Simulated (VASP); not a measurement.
# Ga3Cu (Pm-3m) in VASP: single point with PBEsol+D3(BJ)

Aim: the single point of Ga3Cu with PBEsol+D3(BJ).

Program: VASP 6.6.1. These are calculated values, not measurements. Logs are shortened: lines on timing, memory, paths and dates and some standing lists are left out, and cuts for length are marked.

## Step 1: The cell of the first run

Symmetry: Pm-3m, No. 221, cubic system. Conventional cell: a = 4.035 Å, b = 4.035 Å, c = 4.035 Å, α = 90.00°, β = 90.00°, γ = 90.00°. Ga (site symmetry 4/mmm) has 8 Ga at 2.85 Å and 4 Cu at 2.85 Å within 3.8 Å. Cu (site symmetry m-3m) has 12 Ga at 2.85 Å within 3.8 Å.

## Step 2: Single point, PBEsol+D3(BJ)

INCAR reads:

```
ALGO = Normal
EDIFF = 1E-6
ENCUT = 520
GGA = PS
ISIF = 2
ISMEAR = -1
IVDW = 12
LASPH = T
LCHARG = F
LREAL = F
LWAVE = F
NBANDS = 33
NELM = 60
PREC = Accurate
SIGMA = 0.1
```

KPOINTS reads:

```
k-points
0
Gamma
  4 4 4
```

POSCAR reads:

```
Ga3Cu
1.0
    4.0353330000      0.0000000000      0.0000000000
    0.0000000000      4.0353330000      0.0000000000
    0.0000000000      0.0000000000      4.0353330000
Ga Cu
3 1
Direct
    0.0000000000      0.5000000000      0.5000000000
    0.5000000000      0.0000000000      0.5000000000
    0.5000000000      0.5000000000      0.0000000000
    0.0000000000      0.0000000000      0.0000000000
```

Potentials or basis: VASP PAW PBE potentials, release 64 (Ga_d, Cu).

The run is started by

```
$ cat potpaw_PBE.64/Ga_d/POTCAR potpaw_PBE.64/Cu/POTCAR > POTCAR
$ mpirun -np 1 vasp_std > vasp.out
```

OUTCAR:

```text
EDIFF = 1E-6
   ENCUT = 520
   GGA = PS
   ISIF = 2
   ISMEAR = -1
   IVDW = 12
   LASPH = T
   LREAL = F
   NELM = 60
   PREC = Accurate
 IVDW          = 12

 ion  position               nearest neighbor table
   1  0.000  0.500  0.500-   2 2.85   3 2.85   4 2.85   3 2.85   4 2.85   2 2.85   4 2.85   4 2.85
                             2 2.85   3 2.85   3 2.85   2 2.85
   2  0.500  0.000  0.500-   1 2.85   3 2.85   4 2.85   3 2.85   4 2.85   1 2.85   3 2.85   3 2.85
                             1 2.85   4 2.85   4 2.85   1 2.85
   3  0.500  0.500  0.000-   1 2.85   2 2.85   4 2.85   1 2.85   2 2.85   2 2.85   4 2.85   2 2.85
                             1 2.85   4 2.85   1 2.85   4 2.85
   4  0.000  0.000  0.000-   1 2.85   2 2.85   3 2.85   1 2.85   2 2.85   1 2.85   3 2.85   1 2.85
                             2 2.85   3 2.85   2 2.85   3 2.85

  LATTYP: Found a simple cubic cell.
 ALAT       =     4.0353330000

  Lattice vectors:

 A1 = (   4.0353330000,   0.0000000000,   0.0000000000)
 A2 = (   0.0000000000,   4.0353330000,   0.0000000000)
 A3 = (   0.0000000000,   0.0000000000,   4.0353330000)

Analysis of symmetry for initial positions (statically):
=====================================================================
 Subroutine PRICEL returns:
 Original cell was already a primitive cell.

 Routine SETGRP: Setting up the symmetry group for a
 simple cubic supercell.

 Subroutine GETGRP returns: Found 48 space group operations
 (whereof 48 operations were pure point group operations)
 out of a pool of 48 trial point group operations.

The static configuration has the point symmetry O_h .

Analysis of symmetry for dynamics (positions and initial velocities):
=====================================================================
 Subroutine PRICEL returns:
 Original cell was already a primitive cell.

 Routine SETGRP: Setting up the symmetry group for a
 simple cubic supercell.

 Subroutine GETGRP returns: Found 48 space group operations
 (whereof 48 operations were pure point group operations)
 out of a pool of 48 trial point group operations.

The dynamic configuration has the point symmetry O_h .

 Subroutine INISYM returns: Found 48 space group operations
 (whereof 48 operations are pure point group operations),
 and found     1 'primitive' translations

----------------------------------------------------------------------------------------

                                     Primitive cell

  volume of cell :      65.7110

  direct lattice vectors                    reciprocal lattice vectors
     4.035333000  0.000000000  0.000000000     0.247811023  0.000000000  0.000000000
     0.000000000  4.035333000  0.000000000     0.000000000  0.247811023  0.000000000
     0.000000000  0.000000000  4.035333000     0.000000000  0.000000000  0.247811023

  length of vectors
     4.035333000  4.035333000  4.035333000     0.247811023  0.247811023  0.247811023

  position of ions in fractional coordinates (direct lattice)
     0.000000000  0.500000000  0.500000000
     0.500000000  0.000000000  0.500000000
     0.500000000  0.500000000  0.000000000
     0.000000000  0.000000000  0.000000000

  ion indices of the primitive-cell ions
   primitive index   ion index
                 1           1
                 2           2
                 3           3
                 4           4

----------------------------------------------------------------------------------------

 KPOINTS: k-points

Automatic generation of k-mesh.
 Grid dimensions read from file:
 generate k-points for:    4    4    4

 Generating k-lattice:

  Cartesian coordinates                     Fractional coordinates (reciprocal lattice)
     0.061952756  0.000000000  0.000000000     0.250000000  0.000000000  0.000000000
     0.000000000  0.061952756  0.000000000     0.000000000  0.250000000  0.000000000
     0.000000000  0.000000000  0.061952756     0.000000000  0.000000000  0.250000000

  Length of vectors
     0.061952756  0.061952756  0.061952756

  Shift w.r.t. Gamma in fractional coordinates (k-lattice)
     0.000000000  0.000000000  0.000000000

 Subroutine IBZKPT returns following result:
 ===========================================

 Found     10 irreducible k-points:

 Following reciprocal coordinates:
            Coordinates               Weight
  0.000000  0.000000  0.000000      1.000000
  0.250000  0.000000  0.000000      6.000000
  0.500000  0.000000  0.000000      3.000000
  0.250000  0.250000  0.000000     12.000000
  0.500000  0.250000  0.000000     12.000000
  0.500000  0.500000  0.000000      3.000000
  0.250000  0.250000  0.250000      8.000000
  0.500000  0.250000  0.250000     12.000000
  0.500000  0.500000  0.250000      6.000000
  0.500000  0.500000  0.500000      1.000000
   k-points           NKPTS =     10   k-points in BZ     NKDIM =     10   number of bands    NBANDS=     33
   number of dos      NEDOS =    301   number of ions     NIONS =      4
   total plane-waves  NPLWV =  27000
   dimension x,y,z NGX =    30 NGY =   30 NGZ =   30
   dimension x,y,z NGXF=    60 NGYF=   60 NGZF=   60
   ions per type =               3   1
   NGX,Y,Z   is equivalent  to a cutoff of  12.36, 12.36, 12.36 a.u.
   NGXF,Y,Z  is equivalent  to a cutoff of  24.72, 24.72, 24.72 a.u.
 SYSTEM =  unknown system
   PREC   = accura    normal or accurate (medium, high low for compatibility)
   ISTART =      0    job   : 0-new  1-cont  2-samecut
   ICHARG =      2    charge: 1-file 2-atom 10-const
   ISPIN  =      1    spin polarized calculation?
   LNONCOLLINEAR =      F non collinear calculations
   LSORBIT =      F    spin-orbit coupling
   LASPH  =      T    aspherical Exc in radial PAW
   ENCUT  =  520.0 eV  38.22 Ry    6.18 a.u.   7.50  7.50  7.50*2*pi/ulx,y,z
   NELM   =     60;   NELMIN=  2; NELMDL= -5     # of ELM steps
   EDIFF  = 0.1E-05   stopping-criterion for ELM
   LREAL  =      F    real-space projection
   EDIFFG = 0.1E-04   stopping-criterion for IOM
   NSW    =      0    number of steps for IOM
   IBRION =     -1    ionic relax: 0-MD 1-quasi-New 2-CG
   NFREE  =      0    steps in history (QN), initial steepest desc. (CG)
   ISIF   =      2    stress and relaxation
   ISYM   =      2    0-nonsym 1-usesym 2-fastsym
   POTIM  = 0.5000    time-step for ionic-motion
   TEBEG  =    0.0;   TEEND  =   0.0 temperature during run
   PSTRESS=    0.0 pullay stress
   NELECT =      50.0000    total number of electrons
   NUPDOWN=      -1.0000    fix difference up-down
   EMIN   =  10.00;   EMAX   =-10.00  energy-range for DOS
   EFERMI =   0.00;   METHOD = LEGACY
   ISMEAR =    -1;   SIGMA  =   0.10  broadening in eV -4-tet -1-fermi 0-gaus
   EFERMI_NEDOS =   21; number of points for ismear=-14 and -15
   IALGO  =     38    algorithm
   IMIX   =      4    mixing-type and parameters
     AMIX     =   0.40;   BMIX     =  1.00
     AMIX_MAG =   1.60;   BMIX_MAG =  1.00
  volume/ion in A,a.u.               =      16.43       110.86
  Fermi-wavevector in a.u.,A,eV,Ry     =   1.494579  2.824344 30.392224  2.233765
  Thomas-Fermi vector in A             =   2.606833
   LORBIT       =      0    0 simple, 1 ext, 2 COOP (PROOUT), +10 PAW based schemes
   GGA     = PS    functional components
   LHFCALC =     F    Hartree Fock is set to
   AEXX    =    0.0000 exact exchange contribution
   IVDW    =    12    specifies the selected vdW correction
   LEPSILON=     F    determine dielectric tensor
   LRPA    =     F    only Hartree local field effects (RPA)
 non-spin polarized calculation
  energy-cutoff  :      520.00
  volume of cell :       65.71
 maximum number of plane-waves:      1800
   NGX = 15   NGY = 15   NGZ = 15

 number of electron      50.0000041 magnetization

 Free energy of the ion-electron system (eV)
  ---------------------------------------------------
  ext. energy  EPLUGINS =         0.00000000
  ---------------------------------------------------
  free energy    TOTEN  =       -14.11598160 eV

  energy without entropy =      -14.10027017  energy(sigma->0) =      -14.10812589

 E-fermi :   6.4187     XC(G=0): -11.6786

 val. band max:        5.8126765606   @ k =   0.2500   0.2500   0.0000
 cond. band min:       6.7176310104   @ k =   0.2500   0.2500   0.2500
 fundamental gap:      0.9049544498
 Fermi energy:         6.4187202493

 k-point     1 :       0.0000    0.0000    0.0000
  band No.  band energies     occupation
      1      -8.8895      2.00000
      2      -8.8492      2.00000
      3      -8.8492      2.00000
      4      -8.8492      2.00000
      5      -8.7036      2.00000
      6      -8.7036      2.00000
[... 25 lines left out ...]
     32      13.3469      0.00000
     33      13.3469      0.00000

 k-point     2 :       0.2500    0.0000    0.0000
  band No.  band energies     occupation
      1      -8.8361      2.00000
      2      -8.8339      2.00000
      3      -8.7885      2.00000
      4      -8.7885      2.00000
      5      -8.6908      2.00000
      6      -8.6565      2.00000
[... 25 lines left out ...]
     32      13.3879      0.00000
     33      13.3879      0.00000

 k-point     3 :       0.5000    0.0000    0.0000
  band No.  band energies     occupation
      1      -8.8219      2.00000
      2      -8.7586      2.00000
      3      -8.6657      2.00000
      4      -8.6557      2.00000
      5      -8.6557      2.00000
      6      -8.6074      2.00000
[... 25 lines left out ...]
     32      14.7346      0.00000
     33      16.2497      0.00000

 k-point     4 :       0.2500    0.2500    0.0000
  band No.  band energies     occupation
      1      -8.8004      2.00000
      2      -8.7976      2.00000
      3      -8.7564      2.00000
      4      -8.7458      2.00000
      5      -8.6654      2.00000
      6      -8.6242      2.00000
[... 25 lines left out ...]
     32      11.9606      0.00000
     33      14.0745      0.00000

 k-point     5 :       0.5000    0.2500    0.0000
  band No.  band energies     occupation
      1      -8.7721      2.00000
      2      -8.7302      2.00000
      3      -8.6964      2.00000
      4      -8.6565      2.00000
      5      -8.6513      2.00000
      6      -8.6069      2.00000
[... 25 lines left out ...]
     32      13.0006      0.00000
     33      13.4565      0.00000

 k-point     6 :       0.5000    0.5000    0.0000
  band No.  band energies     occupation
      1      -8.7242      2.00000
      2      -8.7242      2.00000
      3      -8.6919      2.00000
      4      -8.6450      2.00000
      5      -8.6129      2.00000
      6      -8.6051      2.00000
[... 25 lines left out ...]
     32      11.6867      0.00000
     33      16.6333      0.00000

 k-point     7 :       0.2500    0.2500    0.2500
  band No.  band energies     occupation
      1      -8.8125      2.00000
      2      -8.7462      2.00000
      3      -8.7462      2.00000
      4      -8.7105      2.00000
      5      -8.6387      2.00000
      6      -8.6271      2.00000
[... 25 lines left out ...]
     32      13.9183      0.00000
     33      15.0012      0.00000

 k-point     8 :       0.5000    0.2500    0.2500
  band No.  band energies     occupation
      1      -8.7790      2.00000
      2      -8.7211      2.00000
      3      -8.6990      2.00000
      4      -8.6821      2.00000
      5      -8.6700      2.00000
      6      -8.6680      2.00000
[... 25 lines left out ...]
     32      13.6041      0.00000
     33      15.7916      0.00000

 k-point     9 :       0.5000    0.5000    0.2500
  band No.  band energies     occupation
      1      -8.7435      2.00000
      2      -8.7435      2.00000
      3      -8.7425      2.00000
      4      -8.7173      2.00000
      5      -8.6688      2.00000
      6      -8.6688      2.00000
[... 25 lines left out ...]
     32      16.5083      0.00000
     33      16.9745      0.00000

 k-point    10 :       0.5000    0.5000    0.5000
  band No.  band energies     occupation
      1      -8.7758      2.00000
      2      -8.7758      2.00000
      3      -8.7758      2.00000
      4      -8.7587      2.00000
      5      -8.6816      2.00000
      6      -8.6816      2.00000
[... 25 lines left out ...]
     32      17.7376      0.00000
     33      17.7376      0.00000

------------------------ aborting loop because EDIFF is reached ----------------------------------------

 Edisp (eV)   -1.40481

 E8    (eV) :    -0.9596

  FORCE on cell =-STRESS in cart. coord.  units (eV):
  Direction    XX          YY          ZZ          XY          YZ          ZX
  --------------------------------------------------------------------------------------
  -------------------------------------------------------------------------------------
  Total      -2.61212    -2.61212    -2.61212     0.00000     0.00000    -0.00000
  in kB     -63.68914   -63.68914   -63.68914     0.00000     0.00000    -0.00000
  external pressure =      -63.69 kB  Pullay stress =        0.00 kB

 VOLUME and BASIS-vectors are now :
 -----------------------------------------------------------------------------
  energy-cutoff  :      520.00
  volume of cell :       65.71
      direct lattice vectors                 reciprocal lattice vectors
     4.035333000  0.000000000  0.000000000     0.247811023  0.000000000  0.000000000
     0.000000000  4.035333000  0.000000000     0.000000000  0.247811023  0.000000000
     0.000000000  0.000000000  4.035333000     0.000000000  0.000000000  0.247811023

 POSITION                                       TOTAL-FORCE (eV/Angst)
 -----------------------------------------------------------------------------------
      0.00000      2.01767      2.01767         0.000000      0.000000      0.000000
      2.01767      0.00000      2.01767         0.000000      0.000000      0.000000
      2.01767      2.01767      0.00000         0.000000      0.000000      0.000000
      0.00000      0.00000      0.00000         0.000000      0.000000      0.000000
 -----------------------------------------------------------------------------------
    total drift:                                0.000000      0.000000     -0.000000

  FREE ENERGIE OF THE ION-ELECTRON SYSTEM (eV)
  ---------------------------------------------------
  free  energy   TOTEN  =       -15.5207911858 eV

  energy  without entropy=      -15.5050797588  energy(sigma->0) =      -15.51293547
```

It took 25 s on 1 thread of Intel Xeon Platinum 8259CL at 2.50GHz (Skylake/Cascade Lake), shared host; peak memory 0.18 GiB.

Results:

| Property | Result |
| --- | --- |
| Free energy | -15.5208 eV |
| Pressure | -6.4 GPa |
| Band gap on the k mesh | zero (band 25 reaches 8.51 eV, above the bottom of band 26 at 4.22 eV) |
| Dispersion energy per atom | -0.351 eV |

Caveat: the k points lie up to 0.39 Å⁻¹ apart; the PAW data sets were made with another functional, which shifts forces and pressure a little; pairwise dispersion overbinds metals, which lowers pressure and volume.
